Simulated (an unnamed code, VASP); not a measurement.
**Cross-check of V (Im-3m) between VASP and the unnamed code**

Wanted: the spread between two codes on one cell, functional and k mesh. The two relaxations start from unlike cells of this crystal (the structure described is the unnamed code's start), so only their ends are compared.

Program: the unnamed code. Level of theory: plane waves, with VASP 6.6.1 beside it; PBE. Results are calculated unless marked as measured.

## (1) Starting point

The structure is cubic, space group Im-3m (No. 229). The conventional cell has a = 3.029 Å, b = 3.029 Å, c = 3.029 Å, α = 90.00°, β = 90.00°, γ = 90.00°. Nearest to V lie 8 V at 2.62 Å.

## (2) VASP: relaxation of cell and atoms, PBE

The relaxed volume is the usual yardstick between codes: in a stiff, nearly cubic crystal its relative difference is about their pressure difference at one cell divided by the bulk modulus.

Lines of VASP's logs that name or quote its potential files are left out.

INCAR

```
SYSTEM = V
PREC = Accurate
ENCUT = 500
EDIFF = 1E-07
NELM = 120
ISMEAR = 1
SIGMA = 0.1
LREAL = .FALSE.
ALGO = Normal
GGA = PE
NBANDS = 12
LASPH = .TRUE.
LORBIT = 11
LWAVE = .FALSE.
LCHARG = .FALSE.
ISIF = 3
IBRION = 2
NSW = 80
EDIFFG = -0.005
GGA_COMPAT = .FALSE.
NELMIN = 4
```

POSCAR

```
V
1.0
   -1.4986158751      1.4986158751      1.4986158751
    1.4986158751     -1.4986158751      1.4986158751
    1.4986158751      1.4986158751     -1.4986158751
V
1
Direct
    0.0000000000      0.0000000000      0.0000000000
```

KPOINTS

```
Automatic mesh
0
Gamma
18 18 18
0 0 0
```

The projector-augmented-wave data sets are V_sv (PBE family, release 64).

Started as:

```
> mpirun -np 1 vasp_std
```

Numbers of over 12 decimals in the logs are rounded to 6 here.

Output:

```text
[banner, memory and clock lines left out]
running    1 mpi-ranks, on    1 nodes
 distrk:  each k-point on    1 cores,    1 groups
 distr:  one band on    1 cores,    1 groups

 POSCAR found type information on POSCAR V
 POSCAR found :  1 types and       1 ions
 LDA part: xc-table for (Slater+PW92), standard interpolation
 POSCAR, INCAR and KPOINTS ok, starting setup
 FFT: planning ... GRIDC
 FFT: planning ... GRID_SOFT
 FFT: planning ... GRID
 WAVECAR not read
 entering main loop
       N       E                     dE             d eps       ncg     rms          rms(c)
DAV:   1     0.868149646796E+02    0.86815E+02   -0.68885E+03  4720   0.115E+03
DAV:   2    -0.918463714161E+01   -0.96000E+02   -0.93163E+02  4780   0.319E+02
DAV:   3    -0.103792581359E+02   -0.11946E+01   -0.11861E+01  5244   0.420E+01
DAV:   4    -0.103852931794E+02   -0.60350E-02   -0.60350E-02  5028   0.317E+00
DAV:   5    -0.103853659782E+02   -0.72799E-04   -0.72800E-04  5140   0.327E-01    0.183E+01
DAV:   6    -0.901632792155E+01    0.13690E+01   -0.31719E+00  4872   0.295E+01    0.160E+00
DAV:   8    -0.899184257862E+01    0.81631E-02   -0.43753E-03  5056   0.998E-01    0.725E-02
DAV:   9    -0.899188823813E+01   -0.45660E-04   -0.18941E-04  4780   0.202E-01    0.335E-02
DAV:  10    -0.899188969362E+01   -0.14555E-05   -0.10518E-05  4980   0.483E-02    0.517E-03
DAV:  11    -0.899189056546E+01   -0.87184E-06   -0.79784E-07  4972   0.150E-02    0.725E-04
DAV:  12    -0.899189081320E+01   -0.24774E-06   -0.12559E-08  2612   0.181E-03    0.230E-04
DAV:  13    -0.899189093345E+01   -0.12025E-06   -0.17556E-09  2416   0.649E-04    0.879E-05
DAV:  14    -0.899189092560E+01    0.78476E-08   -0.26356E-10  2408   0.285E-04
   1 F= -.89918909E+01 E0= -.89918996E+01  d E =-.899189E+01
 curvature:   0.00 expect dE= 0.000E+00 dE for cont linesearch  0.000E+00
 trial: gam= 0.00000 g(F)=  0.188E-61 g(S)=  0.139E-04 ort = 0.000E+00 (trialstep = 0.100E+01)
 search vector abs. value=  0.139E-04
 bond charge predicted
       N       E                     dE             d eps       ncg     rms          rms(c)
DAV:   1    -0.899235533539E+01   -0.46440E-03   -0.72541E-03  4684   0.145E+00    0.234E-01
DAV:   2    -0.899189771524E+01    0.45762E-03   -0.11724E-03  4716   0.564E-01    0.496E-02
DAV:   3    -0.899189300605E+01    0.47092E-05   -0.71282E-06  4864   0.372E-02    0.263E-02
DAV:   4    -0.899188997139E+01    0.30347E-05   -0.40488E-06  4936   0.241E-02    0.140E-03
DAV:   5    -0.899188981461E+01    0.15678E-06   -0.33210E-08  2968   0.253E-03    0.671E-04
DAV:   6    -0.899188968122E+01    0.13339E-06   -0.38938E-09  2364   0.103E-03    0.560E-05
DAV:   7    -0.899188969340E+01   -0.12185E-07   -0.45600E-10  2344   0.364E-04
   2 F= -.89918897E+01 E0= -.89918928E+01  d E =0.123220E-05
 trial-energy change:    0.000001  1 .order    0.000002   -0.000014    0.000018
 step:   0.4714(harm=  0.4402)  dis= 0.00000  next Energy=    -8.991894 (dE=-0.335E-05)
 bond charge predicted
       N       E                     dE             d eps       ncg     rms          rms(c)
DAV:   1    -0.899202492922E+01   -0.13525E-03   -0.20284E-03  4692   0.766E-01    0.124E-01
DAV:   2    -0.899189591264E+01    0.12902E-03   -0.33047E-04  4708   0.299E-01    0.262E-02
DAV:   3    -0.899189429775E+01    0.16149E-05   -0.20509E-06  4868   0.202E-02    0.138E-02
DAV:   4    -0.899189413698E+01    0.16077E-06   -0.11438E-06  4932   0.129E-02    0.759E-04
DAV:   5    -0.899189423205E+01   -0.95066E-07   -0.95412E-09  2464   0.138E-03
   3 F= -.89918942E+01 E0= -.89919003E+01  d E =-.330644E-05
 curvature:  -0.22 expect dE=-0.125E-07 dE for cont linesearch -0.125E-07
 trial: gam= 0.00000 g(F)=  0.422E-62 g(S)=  0.571E-07 ort =-0.892E-06 (trialstep = 0.894E+00)
 search vector abs. value=  0.572E-07
 reached required accuracy - stopping structural energy minimisation
```

From OUTCAR (step 2):

```text
ion  position               nearest neighbor table
   1  0.000  0.000  0.000-

  LATTYP: Found a body centered cubic cell.
 ALAT       =     2.9972317502

 Subroutine GETGRP returns: Found 48 space group operations
 (whereof 48 operations were pure point group operations)

The static configuration has the point symmetry O_h .

 Found    195 irreducible k-points:

   k-points           NKPTS =    195   k-points in BZ     NKDIM =    195   number of bands    NBANDS=     12

   dimension x,y,z NGX =    20 NGY =   20 NGZ =   20
   dimension x,y,z NGXF=    40 NGYF=   40 NGZF=   40

   ENCUT  =  500.0 eV  36.75 Ry    6.06 a.u.   4.73  4.73  4.73*2*pi/ulx,y,z

   NELECT =      13.0000    total number of electrons

 k-points in reciprocal lattice and weights: Automatic mesh
   0.00000000  0.00000000  0.00000000       0.000
   0.05555556  0.00000000  0.00000000       0.002
   0.11111111  0.00000000  0.00000000       0.002
   0.16666667  0.00000000  0.00000000       0.002
   0.22222222  0.00000000  0.00000000       0.002
   0.27777778  0.00000000  0.00000000       0.002
   0.33333333  0.00000000  0.00000000       0.002
   0.38888889  0.00000000  0.00000000       0.002
   0.44444444  0.00000000  0.00000000       0.002
[...]
0.50000000  0.50000000  0.44444444       0.002
   0.50000000  0.50000000  0.50000000       0.000

 average (electrostatic) potential at core
       1 -70.1385

 E-fermi :   9.7209

 k-point     1 :       0.0000    0.0000    0.0000
  band No.  band energies     occupation
      1     -53.9948      2.00000
      2     -27.2939      2.00000
      3     -27.2939      2.00000
      4     -27.2939      2.00000
      5       3.1328      2.00000
      6      10.1351     -0.00000
      7      10.1351     -0.00000
      8      10.1351     -0.00000
      9      12.1477      0.00000
     10      12.1477      0.00000
    ...

 k-point     2 :       0.0556    0.0000    0.0000
  band No.  band energies     occupation
      1     -53.9889      2.00000
      2     -27.3225      2.00000
      3     -27.3026      2.00000
      4     -27.2942      2.00000
      5       3.2580      2.00000
      6      10.0816     -0.00000
      7      10.1241     -0.00000
      8      10.2242     -0.00000
      9      12.0852      0.00000
     10      12.1510      0.00000
    ...

 k-point     3 :       0.1111    0.0000    0.0000
  band No.  band energies     occupation
      1     -53.9719      2.00000
      2     -27.4040      2.00000
      3     -27.3276      2.00000
      4     -27.2948      2.00000
      5       3.6232      2.00000
      6       9.9305     -0.01157
      7      10.0741     -0.00001
      8      10.4860     -0.00000
      9      11.9407      0.00000
     10      12.1631      0.00000
    ...

  Total        0.0006281      0.0006281      0.0006281      0.0000000     -0.0000000      0.0000000
  in kB        0.0747975      0.0747975      0.0747975      0.0000000     -0.0000000      0.0000000
  external PRESSURE =       0.0747975 kB  Pullay stress =       0.0000000 kB

  energy-cutoff  :      500.00
  volume of cell :       13.45
      direct lattice vectors                 reciprocal lattice vectors
    -1.498281596  1.498281596  1.498281596     0.000000000  0.333715639  0.333715639
     1.498281596 -1.498281596  1.498281596     0.333715639  0.000000000  0.333715639
     1.498281596  1.498281596 -1.498281596     0.333715639  0.333715639  0.000000000

 POSITION                                       TOTAL-FORCE (eV/Angst)
 -----------------------------------------------------------------------------------
      0.00000      0.00000     -0.00000         0.000000      0.000000      0.000000
 -----------------------------------------------------------------------------------
    total drift:                                0.000000     -0.000000      0.000000

  FREE ENERGIE OF THE ION-ELECTRON SYSTEM (eV)
  ---------------------------------------------------
  free  energy   TOTEN  =        -8.9918942320 eV

  energy  without entropy=       -8.9919124838  energy(sigma->0) =       -8.99190032

 reached required accuracy - stopping structural energy minimisation

 total charge
# of ion       s       p       d       tot
------------------------------------------
    1        2.342   6.221   3.090  11.654

[... 3 further parts left out ...]
```

CONTCAR:

```
V
   1.00000000000000
    -1.4982815961512115    1.4982815961512115    1.4982815961512115
     1.4982815961512115   -1.4982815961512115    1.4982815961512115
     1.4982815961512115    1.4982815961512115   -1.4982815961512115
  V
     1
Direct
     0.0000000000000000    0.0000000000000000    0.0000000000000000
```

This run has no spin polarisation, so a moment on V, if there is one, isn't seen. Its electron count is odd, so without a moment it is a metal by construction. The run keeps the 48 symmetry operations of its start, so it cannot find a distortion of lower symmetry.

## (3) the unnamed code: relaxation of cell and atoms, PBE

The unnamed code runs on its default PAW (the set named soft_2) files.

Its own start cell and the same functional, mesh and smearing now go to the unnamed code.

input.yaml

```yaml
crystal:
  lattice:
    - [-1.51435, 1.51435, 1.51435]
    - [1.51435, -1.51435, 1.51435]
    - [1.51435, 1.51435, -1.51435]
  atoms:
    - { symbol: V, position: [0.0, 0.0, 0.0] }
basis:
  ecutwfc: 350
  xc_grid: 2
hamiltonian:
  xc: pbe
kpoints:
  mp_grid: { grid: [18, 18, 18] }
scf:
  occupations: { method: methfessel_paxton, width: 0.1 }
  max_iter: 120
relax:
  f_tol: 0.005
  max_steps: 60
  cell: {}
output:
  forces: true
  stress: true
checkpoint:
  write: "../cell.run"
  compress: false
  write_wavefunctions: false
  write_every: 100000
```

Started as:

```
> dft run input.yaml --threads 4 --pin off --max-ram 7536MiB --backend cpu --events-out ev --progress --plain --runs-dir out
```

Output:

```text
Warning: basis.ecutwfc = 350 eV is below the records' recommended 420 eV, and the density's cutoff is lower with it unless basis.ecutrho_ratio is high enough to keep the records' density cutoff: compare with a run at a higher cutoff
Engine: dft, x86_64-unknown-linux-gnu
Pseudopotentials: kind: paw
Pseudopotential: V, paw, valence charge 13, recommended cutoff 420 eV (normal), V.paw
Functional definition: PBE
  parameter kappa = 0.804
  parameter beta = 0.066725
  exchange = pbe_x(kappa = kappa, mu = beta*pi^2/3)
  correlation = pbe_c(beta = beta)
Crystal: 1 atoms, lattice volume = 13.891 Å³
Basis set: ecut = 350 eV, 201 PW (Γ), exchange–correlation on 36×36×36 points (8 copies of the dense FFT grid, shifted against one another)
Bands: 11, of which v1, the nominal top of the filled ones, is band 7 counted from 1 (6 counted from 0)
Symmetry: 48 space group operations
Space group: Im-3m (ITA 229), of the structure as read, at distance tolerance 2.4e-5 Å
k-points: 195 of 5832
Non-local potential: V, projectors of the file, l = 0: 3, l = 1: 2, l = 2: 3, l = 3: 1
PAW form: soft (Blöchl's): semilocal exchange-correlation on the pseudo side does not see the compensation charge
PAW one-centre angular grid: V, 590 points (default); XC on 64 Gauss nodes
Initial density: superposition of atomic densities (neutral atoms: chi_scale 0, normalization atom), corrected by the library's trained network
Initial wavefunctions: pseudopotential atomic-orbital guess
Functional: x = pbe(κ = 0.804, μ = 0.219515), c = pbe(β = 0.066725)
SCF iter   1: F=—  HF=-2912.387973 eV  |F-HF|=—  |Δ(HF+E_count)|=         —  Δρ=4.17e-3  dr2=6.61e-4  ethr=1.77e-3  ⟨swp⟩=4.0  Hψ=10722  notcnv=0
preconditioner: auto → none  [metal: Δε(μ)=0.007 eV  Ē_g=6.540 eV  σ=0.100 eV  W_gap=0.06  n_scr=0 (ndim 8)  ℏωp=22.3 eV  f_vac=0.000  D(μ)=1.77/eV (n_scr^D=18)]
SCF iter   2: F=—  HF=-2912.388037 eV  |F-HF|=—  |Δ(HF+E_count)|=   6.42e-5  S|Δr|=    0.00e0  Δρ=2.27e-3  dr2=2.46e-4  ethr=5.09e-6  ⟨swp⟩=1.0  Hψ=3705  notcnv=0
SCF iter   3: F=—  HF=-2912.388213 eV  |F-HF|=—  |Δ(HF+E_count)|=   1.75e-4  S|Δr|=    0.00e0  Δρ=1.63e-3  dr2=2.92e-4  ethr=1.89e-6  ⟨swp⟩=2.1  Hψ=3078  notcnv=0
SCF iter   4: F=—  HF=-2912.388117 eV  |F-HF|=—  |Δ(HF+E_count)|=   9.54e-5  S|Δr|=    0.00e0  Δρ=1.25e-5  dr2=9.40e-9  ethr=1.89e-6  ⟨swp⟩=2.9  Hψ=3395  notcnv=0
SCF iter   5: F=—  HF=-2912.388119 eV  |F-HF|=—  |Δ(HF+E_count)|=   1.57e-6  S|Δr|=    0.00e0  Δρ=5.03e-6  dr2=1.26e-9  ethr=7.23e-11  ⟨swp⟩=1.6  Hψ=5600  notcnv=0
SCF iter   6: F=-2912.388119 eV  HF=-2912.388119 eV  |F-HF|=4.09e-12  |Δ(HF+E_count)|=  3.41e-11  S|Δr|=    0.00e0  Δρ=3.61e-7  dr2=1.58e-11  ethr=9.69e-12  ⟨swp⟩=1.0  Hψ=5833  notcnv=0
SCF 1 converged in 6 iterations: F = -2912.388119 eV  dr2 = 1.58e-11
  greatest PAW one-centre occupation: 1.000 electrons in one spin orbital (limit 2), on the V atom at site 0 (counted from 0), in its partial waves of l = 0
relax step   1: F+E_penalty+E_count = -2912.38811873 eV  Δ(F+E_penalty+E_count) = +0.000e0 eV  max|allowed force component| = 0.000e0 eV/Å  Δτ_max = 0.0000 Å  P = -5.611 GPa  Ω = 13.891 Å³  (6 SCF iters, dr2 threshold 1.00e-7 eV, accepted)
[...]
relax step   2: F+E_penalty+E_count = -2912.40187921 eV  Δ(F+E_penalty+E_count) = -1.376e-2 eV  max|allowed force component| = 0.000e0 eV/Å  Δτ_max = 0.0000 Å  P = +1.913 GPa  Ω = 13.373 Å³  energy of the carried Pulay correction = +7.510e-3 eV  (5 SCF iters, dr2 threshold 1.00e-7 eV, accepted)
[...]
relax step   4: F+E_penalty+E_count = -2912.39593221 eV  Δ(F+E_penalty+E_count) = +4.808e-3 eV  max|allowed force component| = 0.000e0 eV/Å  Δτ_max = 0.0000 Å  P = -0.759 GPa  Ω = 13.501 Å³  stress off target by 7.59e-1 GPa  SCF on the basis re-selected at this cell (its energy is not comparable with the rows above)  (5 SCF iters)
[...]
relax step   5: F+E_penalty+E_count = -2912.39676885 eV  Δ(F+E_penalty+E_count) = -8.366e-4 eV  max|allowed force component| = 0.000e0 eV/Å  Δτ_max = 0.0000 Å  P = -0.027 GPa  Ω = 13.451 Å³  energy of the carried Pulay correction = +7.133e-4 eV  (4 SCF iters, dr2 threshold 1.00e-7 eV, accepted)
[...]
relax step   6: F+E_penalty+E_count = -2912.39607219 eV  Δ(F+E_penalty+E_count) = +6.967e-4 eV  max|allowed force component| = 0.000e0 eV/Å  Δτ_max = 0.0000 Å  P = -0.084 GPa  Ω = 13.451 Å³  stress off target by 8.40e-2 GPa  SCF on the basis re-selected at this cell (its energy is not comparable with the rows above)  (5 SCF iters)
[...]
relax step   7: F+E_penalty+E_count = -2912.39615364 eV  Δ(F+E_penalty+E_count) = -8.145e-5 eV  max|allowed force component| = 0.000e0 eV/Å  Δτ_max = 0.0000 Å  P = -0.005 GPa  Ω = 13.445 Å³  energy of the carried Pulay correction = +7.992e-5 eV  (2 SCF iters, dr2 threshold 1.76e-8 eV, accepted)
[...]
relax step   8: F+E_penalty+E_count = -2912.39615365 eV  Δ(F+E_penalty+E_count) = -8.200e-9 eV  max|allowed force component| = 0.000e0 eV/Å  Δτ_max = 0.0000 Å  P = -0.008 GPa  Ω = 13.445 Å³  stress off target by 7.92e-3 GPa  SCF on the basis re-selected at this cell (its energy is not comparable with the rows above)  (5 SCF iters)
basis re-selected at this cell: Δ(F+E_penalty+E_count) = -8.200e-9 eV, ΔP = -0.003 GPa vs the last step (what re-selecting the basis moved, of the pressure what is left beyond the Pulay correction that the steps carried, after the strain that the cell walked since its last selection, with what the two solves' SCF thresholds leave and, on support functions, any second-order correction that the steps lacked; it is no measure of the basis error at this ecutwfc). This SCF's stress stands 7.92e-3 GPa from its target on what of the cell is left free (relax.cell.stress_tol is 5.00e-2 GPa) and its largest allowed force component is 0.00e0 eV/Å (relax.f_tol is 5.00e-3 eV/Å): [rest of the remark cut]
SCF converged after 5 iterations
Stability not checked: this state was not tested for a lower state beside it, because cold or Methfessel-Paxton smearing, or corrected tetrahedra, fill the levels in a way that the test cannot read (fill_not_monotonic; see scf.lower_state_search)
Free energy (F): -2912.396154 eV
Harris-Foulkes:  -2912.396154 eV  (|F-HF|=0.00e0)
Internal energy: -2912.396145 eV  (E = F + TS)
E sigma→0 (E₀):  -2912.396152 eV
Entropy (-TS):   -0.000008 eV (-0.008 meV/atom)
Fermi energy:    16.562729 eV
--- Per-component energies (eV) ---
  E_band       = -144.031494
  E_kinetic    = 336.560824
  E_local      = -892.670015  (includes V_loc(G=0)·N_el)
  E_nonlocal   = -45.358037
  E_hartree    = 410.597669
  E_xc         = -130.537780
  E_vxc        = -165.497427  (∫ρ·V_xc dr)
  E_paw        = -1112.954042  (= ΣΔE_a)
  E_vpaw       = -198.262897  (= ΣTr[D̂ρ^β])
  E_aug_tail   = 0.000780  (compensation charges beyond the density's cutoff)
  E_ewald      = -1478.035543
  E_smearing   = -0.000008  (= −TS)
  E_closure    = 0.000000  (closes the sum)
  Σ components = -2912.396154   (vs F -2912.396154, Δ=0.00e0)
--- Forces (eV/Å), atoms counted from 1 ---
  atom   1  V     -0.00000000     0.00000000    -0.00000000
  max |Σ_I F_I| component: 1.52e-31 eV/Å
--- Stress (GPa, compression-positive) ---
       -0.007915       0.000000       0.000000
       -0.000000      -0.007915      -0.000000
       -0.000000      -0.000000      -0.007915
  P = ⅓ Tr σ = -0.0079 GPa (-0.079 kbar)
--- Relaxed structure (5 steps of the walk, 5 accepted, 3 SCFs on fresh bases) ---
  F+E_penalty+E_count = -2912.39615365 eV   max|allowed force component| = 0.000e0 eV/Å   (the final SCF, on the basis selected at the relaxed cell)
  cell:  # Å, volume = 13.4453 Å³
    - [-1.497972, 1.497972, 1.497972]
    - [1.497972, -1.497972, 1.497972]
    - [1.497972, 1.497972, -1.497972]
  atoms:
    - { symbol: V, position: [0.0, 0.0, 0.0] }
```

Elapsed: 3.4 s, on 4 threads of Intel Xeon 6975P-C (Granite Rapids), shared host; peak memory 0.38 GiB.

In the SCF lines HF is the Harris–Foulkes energy and dr2 the Hartree energy of the density residual, in eV; the loop may stop once dr2 is under the threshold and the program's other checks hold. Hψ counts applications of the Hamiltonian.

## (4) Side by side

Known differences besides the potentials themselves: the cutoff is 350 eV in the unnamed code and 500 eV in VASP; the unnamed code adds a Pulay correction to the stress that steers its cell, VASP none; the unnamed code's log warns that its cutoff lies below the recommended one. Total energies have different zeros and are not compared.

The two programs side by side:

| quantity | unnamed code | VASP | difference |
| --- | --- | --- | --- |
| volume (Å³) | 13.45 | 13.45 | -0.06 % |
| edge a after relaxation, in the typed setting (Å) | 2.595 | 2.595 | -0.02 % |

## (5) Outcome

| Quantity | Value |
| --- | --- |
| difference in volume (relaxation of cell and atoms, PBE) | -0.062 % |

**Reading.** The difference in volume is -0.062 % (relaxation of cell and atoms, PBE), within the 1.2 % picked in this series as the mark of a large difference, as far as the stopping tolerances let one tell. Such differences can come from data sets, numerical settings and the points named under the comparisons, not from the functional's error against experiment.

[Lines on the potential files, build, host, timing and source positions are cut from VASP's logs without a mark.]

[Logs are printed without paths, hosts, clocks, repeated set-up lines and the standing remarks that a program may print on its own settings, such as how far it seeks lower states.]

[Hosts, paths, dates, database ids (printed as entryN), source tags and the programs' standing remarks are cut or masked in the printed files.]

[VASP runs that did not converge can be left out without a line of their own.]
